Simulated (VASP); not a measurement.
# Cr3Cu (Pm-3m) in VASP: reference runs, part 2 of 2

VASP 6.6.1. Earlier steps stand in the parts before.

### Step 6. Equation of state, PBE, collinear spin, ferromagnetic start, 11.45 Å³/atom (volume scaled by 0.98)

Contents of INCAR:

```
ALGO = Normal
EDIFF = 1E-7
ENCUT = 520
GGA = PE
ISIF = 2
ISMEAR = -1
ISPIN = 2
LASPH = T
LCHARG = F
LMAXMIX = 4
LORBIT = 11
LREAL = F
LWAVE = F
MAGMOM = 0.6 3 3 3
NBANDS = 36
NELM = 100
PREC = Accurate
SIGMA = 0.05
```

Contents of KPOINTS:

```
k-points
0
Gamma
  7 7 7
```

Contents of POSCAR:

```
Cr3Cu
1.0
    3.5777433253      0.0000000000      0.0000000000
    0.0000000000      3.5777433253      0.0000000000
    0.0000000000      0.0000000000      3.5777433253
Cu Cr
1 3
Direct
    0.0000000000      0.0000000000      0.0000000000
    0.5000000000      0.5000000000      0.0000000000
    0.5000000000      0.0000000000      0.5000000000
    0.0000000000      0.5000000000      0.5000000000
```

Potentials or basis: VASP PAW PBE potentials, release 64 (Cu, Cr_pv).

Command:

```bash
> cat potpaw_PBE.64/Cu/POTCAR potpaw_PBE.64/Cr_pv/POTCAR > POTCAR
> mpirun -np 1 vasp_std > vasp.out
```

OUTCAR:

```text
EDIFF = 1E-7
   ENCUT = 520
   GGA = PE
   ISIF = 2
   ISMEAR = -1
   ISPIN = 2
   LASPH = T
   LORBIT = 11
   LREAL = F
   NELM = 100
   PREC = Accurate

 Found     20 irreducible k-points:

 Following reciprocal coordinates:
            Coordinates               Weight
  0.000000  0.000000  0.000000      1.000000
  0.142857  0.000000  0.000000      6.000000
  0.285714  0.000000  0.000000      6.000000
  0.428571  0.000000  0.000000      6.000000
  0.142857  0.142857  0.000000     12.000000
  0.285714  0.142857  0.000000     24.000000
   k-points           NKPTS =     20   k-points in BZ     NKDIM =     20   number of bands    NBANDS=     36
   number of dos      NEDOS =    301   number of ions     NIONS =      4
   total plane-waves  NPLWV =  21952
   dimension x,y,z NGX =    28 NGY =   28 NGZ =   28
   dimension x,y,z NGXF=    56 NGYF=   56 NGZF=   56
   ions per type =               1   3
[... 534 lines left out ...]
 [bands above 35 left out]

------------------------ aborting loop because EDIFF is reached ----------------------------------------

  FORCE on cell =-STRESS in cart. coord.  units (eV):
  Direction    XX          YY          ZZ          XY          YZ          ZX
  --------------------------------------------------------------------------------------
  -------------------------------------------------------------------------------------
  Total        1.0726090      1.0726090      1.0726090      0.0000000      0.0000000      0.0000000
  in kB       37.5253248     37.5253248     37.5253248      0.0000000      0.0000000      0.0000000
  external PRESSURE =      37.5253248 kB  Pullay stress =       0.0000000 kB

 VOLUME and BASIS-vectors are now :
 -----------------------------------------------------------------------------
  energy-cutoff  :      520.00
  volume of cell :       45.80
      direct lattice vectors                 reciprocal lattice vectors
     3.577743325  0.000000000  0.000000000     0.279505797  0.000000000  0.000000000
     0.000000000  3.577743325  0.000000000     0.000000000  0.279505797  0.000000000
     0.000000000  0.000000000  3.577743325     0.000000000  0.000000000  0.279505797

 POSITION                                       TOTAL-FORCE (eV/Angst)
 -----------------------------------------------------------------------------------
      0.00000      0.00000      0.00000         0.000000      0.000000      0.000000
      1.78887      1.78887      0.00000         0.000000      0.000000      0.000000
      1.78887      0.00000      1.78887         0.000000      0.000000      0.000000
      0.00000      1.78887      1.78887         0.000000      0.000000      0.000000
 -----------------------------------------------------------------------------------
    total drift:                                0.000000      0.000000      0.000000

  FREE ENERGIE OF THE ION-ELECTRON SYSTEM (eV)
  ---------------------------------------------------
  free  energy   TOTEN  =       -31.1333486926 eV

  energy  without entropy=      -31.1113108720  energy(sigma->0) =      -31.12232978

 total charge

# of ion       s       p       d       tot
------------------------------------------
    1        0.561   0.617   9.068  10.247
    2        0.420   6.355   4.219  10.994
    3        0.420   6.355   4.219  10.994
    4        0.420   6.355   4.219  10.994
--------------------------------------------------
tot          1.820  19.683  21.726  43.229

 magnetization (x)

# of ion       s       p       d       tot
------------------------------------------
    1        0.000   0.000   0.000   0.000
    2       -0.000  -0.000  -0.000  -0.000
    3       -0.000  -0.000  -0.000  -0.000
    4       -0.000  -0.000  -0.000  -0.000
--------------------------------------------------
tot         -0.000  -0.000  -0.000  -0.000
```

OSZICAR:

```text
N       E                     dE             d eps       ncg     rms          rms(c)
DAV:   1     0.521000770100E+03    0.52100E+03   -0.25118E+04  3112   0.187E+03
DAV:   2    -0.158535297650E+01   -0.52259E+03   -0.50144E+03  2896   0.477E+02
DAV:   3    -0.331512067330E+02   -0.31566E+02   -0.29475E+02  2988   0.135E+02
DAV:   4    -0.339584756088E+02   -0.80727E+00   -0.80488E+00  3468   0.231E+01
DAV:   5    -0.340119762223E+02   -0.53501E-01   -0.53396E-01  4784   0.504E+00    0.302E+01
DAV:   6    -0.344006864213E+02   -0.38871E+00   -0.60397E+01  3364   0.164E+02    0.150E+01
DAV:   7    -0.312045391508E+02    0.31961E+01   -0.22332E+01  3784   0.651E+01    0.659E+00
DAV:   8    -0.311550599260E+02    0.49479E-01   -0.19316E+00  4068   0.288E+01    0.277E+00
DAV:   9    -0.311410743702E+02    0.13986E-01   -0.34294E-01  4036   0.118E+01    0.164E+00
DAV:  10    -0.311370835511E+02    0.39908E-02   -0.38522E-02  3776   0.163E+00    0.810E-01
DAV:  11    -0.311353952372E+02    0.16883E-02   -0.37447E-02  3656   0.468E+00    0.449E-01
DAV:  12    -0.311332875564E+02    0.21077E-02   -0.94856E-03  3684   0.212E+00    0.972E-02
DAV:  13    -0.311333574216E+02   -0.69865E-04   -0.42843E-04  4208   0.164E-01    0.334E-02
DAV:  14    -0.311333581139E+02   -0.69228E-06   -0.82163E-06  3968   0.410E-02    0.197E-02
DAV:  15    -0.311333497382E+02    0.83757E-05   -0.53107E-06  3496   0.567E-02    0.382E-03
DAV:  16    -0.311333487750E+02    0.96323E-06   -0.12788E-06  3324   0.119E-02    0.337E-03
DAV:  17    -0.311333486926E+02    0.82387E-07   -0.85378E-08  1940   0.699E-03
   1 F= -.31133349E+02 E0= -.31122330E+02  d E =-.220378E-01  mag=    -0.0001
```

stdout:

```text
POSCAR found type information on POSCAR CuCr
 POSCAR found :  2 types and       4 ions
 scaLAPACK will be used
 LDA part: xc-table for (Slater+PW92), standard interpolation
 POSCAR, INCAR and KPOINTS ok, starting setup
 FFT: planning ... GRIDC
 FFT: planning ... GRID_SOFT
 FFT: planning ... GRID
 WAVECAR not read
 entering main loop
```

It took 38 s on 1 thread of Intel Xeon 6975P-C (Granite Rapids), shared host; peak memory 0.19 GiB.

What came out:

| Quantity | Value |
| --- | --- |
| Free energy | -31.1333 eV |
| Pressure | 3.8 GPa |
| Band gap on the k mesh | none (metal or under the smearing width) |
| Net moment | 0.00 μB per cell |
| Valence electrons inside the program's atomic spheres | Cu 10.25; Cr 10.99 |

Caveat: the starting moments collapsed, and a magnetic state may lie lower.

### Step 7. Equation of state, PBE, collinear spin, ferromagnetic start, 11.92 Å³/atom (volume scaled by 1.02)

Contents of INCAR:

```
ALGO = Normal ; EDIFF = 1E-7
ENCUT = 520 ; GGA = PE
ISIF = 2 ; ISMEAR = -1
ISPIN = 2 ; LASPH = True
LCHARG = False ; LMAXMIX = 4
LORBIT = 11 ; LREAL = False
LWAVE = False ; MAGMOM = 0.6 3 3 3
NBANDS = 36 ; NELM = 150
PREC = Accurate ; SIGMA = 0.05
```

KPOINTS is that of step 6.

Contents of POSCAR:

```
Cr3Cu
1.0
    3.6257724568      0.0000000000      0.0000000000
    0.0000000000      3.6257724568      0.0000000000
    0.0000000000      0.0000000000      3.6257724568
Cu Cr
1 3
Direct
    0.0000000000      0.0000000000      0.0000000000
    0.5000000000      0.5000000000      0.0000000000
    0.5000000000      0.0000000000      0.5000000000
    0.0000000000      0.5000000000      0.5000000000
```

Command:

```bash
> cat potpaw_PBE.64/Cu/POTCAR potpaw_PBE.64/Cr_pv/POTCAR > POTCAR
> mpirun -np 1 vasp_std > vasp.out
```

Run time: 37 s. Hardware: 1 thread of Intel Xeon 6975P-C (Granite Rapids), shared host; peak memory 0.2 GiB.

It converged, with:

* Free energy: -31.1256 eV
* Pressure: -5.1 GPa
* Band gap on the k mesh: none (metal or under the smearing width)
* Net moment: 0.00 μB per cell
* Valence electrons inside the program's atomic spheres: Cu 10.19; Cr 10.91

Caveat: the starting moments collapsed, and a magnetic state may lie lower.

### Step 8. Equation of state, PBE, collinear spin, ferromagnetic start, 12.15 Å³/atom (volume scaled by 1.04)

Contents of INCAR:

```
PREC = Accurate ; ENCUT = 520
EDIFF = 1E-7 ; ISMEAR = -1
SIGMA = 0.05 ; LREAL = False
LASPH = True ; NELM = 100
ALGO = Normal ; ISIF = 2
LWAVE = False ; LCHARG = False
ISPIN = 2 ; MAGMOM = 0.6 3 3 3
LORBIT = 11 ; LMAXMIX = 4
GGA = PE ; NBANDS = 36
```

Contents of KPOINTS:

```
regular mesh
0
Gamma
  7 7 7
```

Contents of POSCAR:

```
Cr3Cu
1.0
    3.6493170935      0.0000000000      0.0000000000
    0.0000000000      3.6493170935      0.0000000000
    0.0000000000      0.0000000000      3.6493170935
Cu Cr
1 3
Direct
    0.0000000000      0.0000000000      0.0000000000
    0.5000000000      0.5000000000      0.0000000000
    0.5000000000      0.0000000000      0.5000000000
    0.0000000000      0.5000000000      0.5000000000
```

Command:

```bash
> cat potpaw_PBE.64/Cu/POTCAR potpaw_PBE.64/Cr_pv/POTCAR > POTCAR
> mpirun -np 1 vasp_std > vasp.out
```

Wall time 38 s (1 thread of Intel Xeon 6975P-C (Granite Rapids), shared host); peak memory 0.2 GiB.

It converged, with:

```
Free energy                                           : -31.0857 eV
Pressure                                              : -8.8 GPa
Band gap on the k mesh                                : none (metal or under the smearing width)
Net moment                                            : 0.00 μB per cell
Valence electrons inside the program's atomic spheres : Cu 10.16; Cr 10.88
```

Caveat: the starting moments collapsed, and a magnetic state may lie lower.

### Step 9. Equation of state, PBE, collinear spin, ferromagnetic start, 12.38 Å³/atom (volume scaled by 1.06)

Contents of INCAR:

```
  ALGO = Normal
  EDIFF = 1E-7
  ENCUT = 520
  GGA = PE
  ISIF = 2
  ISMEAR = -1
  ISPIN = 2
  LASPH = True
  LCHARG = False
  LMAXMIX = 4
  LORBIT = 11
  LREAL = False
  LWAVE = False
  MAGMOM = 0.6 3 3 3
  NBANDS = 36
  NELM = 100
  PREC = Accurate
  SIGMA = 0.05
```

Contents of KPOINTS:

```
k-points
0
Gamma
  7 7 7
```

Contents of POSCAR:

```
Cr3Cu
1.0
    3.6725617781      0.0000000000      0.0000000000
    0.0000000000      3.6725617781      0.0000000000
    0.0000000000      0.0000000000      3.6725617781
Cu Cr
1 3
Direct
    0.0000000000      0.0000000000      0.0000000000
    0.5000000000      0.5000000000      0.0000000000
    0.5000000000      0.0000000000      0.5000000000
    0.0000000000      0.5000000000      0.5000000000
```

Potentials or basis: VASP PAW PBE potentials, release 64 (Cu, Cr_pv).

Command:

```bash
> cat potpaw_PBE.64/Cu/POTCAR potpaw_PBE.64/Cr_pv/POTCAR > POTCAR
> mpirun -np 1 vasp_std > vasp.out
```

Wall time 39 s (1 thread of Intel Xeon 6975P-C (Granite Rapids), shared host); peak memory 0.19 GiB.

Results (log left out):

- Free energy: -31.0252 eV
- Pressure: -12.1 GPa
- Band gap on the k mesh: none (metal or under the smearing width)
- Net moment: 0.00 μB per cell
- Valence electrons inside the program's atomic spheres: Cu 10.13; Cr 10.84

Caveat: the starting moments collapsed, and a magnetic state may lie lower.

### Step 10. Equation of state, PBE, collinear spin, ferromagnetic start

Potentials or basis: VASP PAW PBE potentials, release 64 (Cu, Cr_pv).

No new run: the results of the series are fitted here.

What came out:

* Equilibrium volume: 11.64 Å³/atom
* Bulk modulus: 224 GPa
* Pressure derivative of the bulk modulus: 4.5

Energy against volume, from the lowest point:
```
volume (Å³/atom)  energy (meV/atom)
          10.982              29.12
          11.215              11.67
          11.449               2.25
          11.683               0.00
          11.916               4.19
          12.150              14.15
          12.384              29.28
```
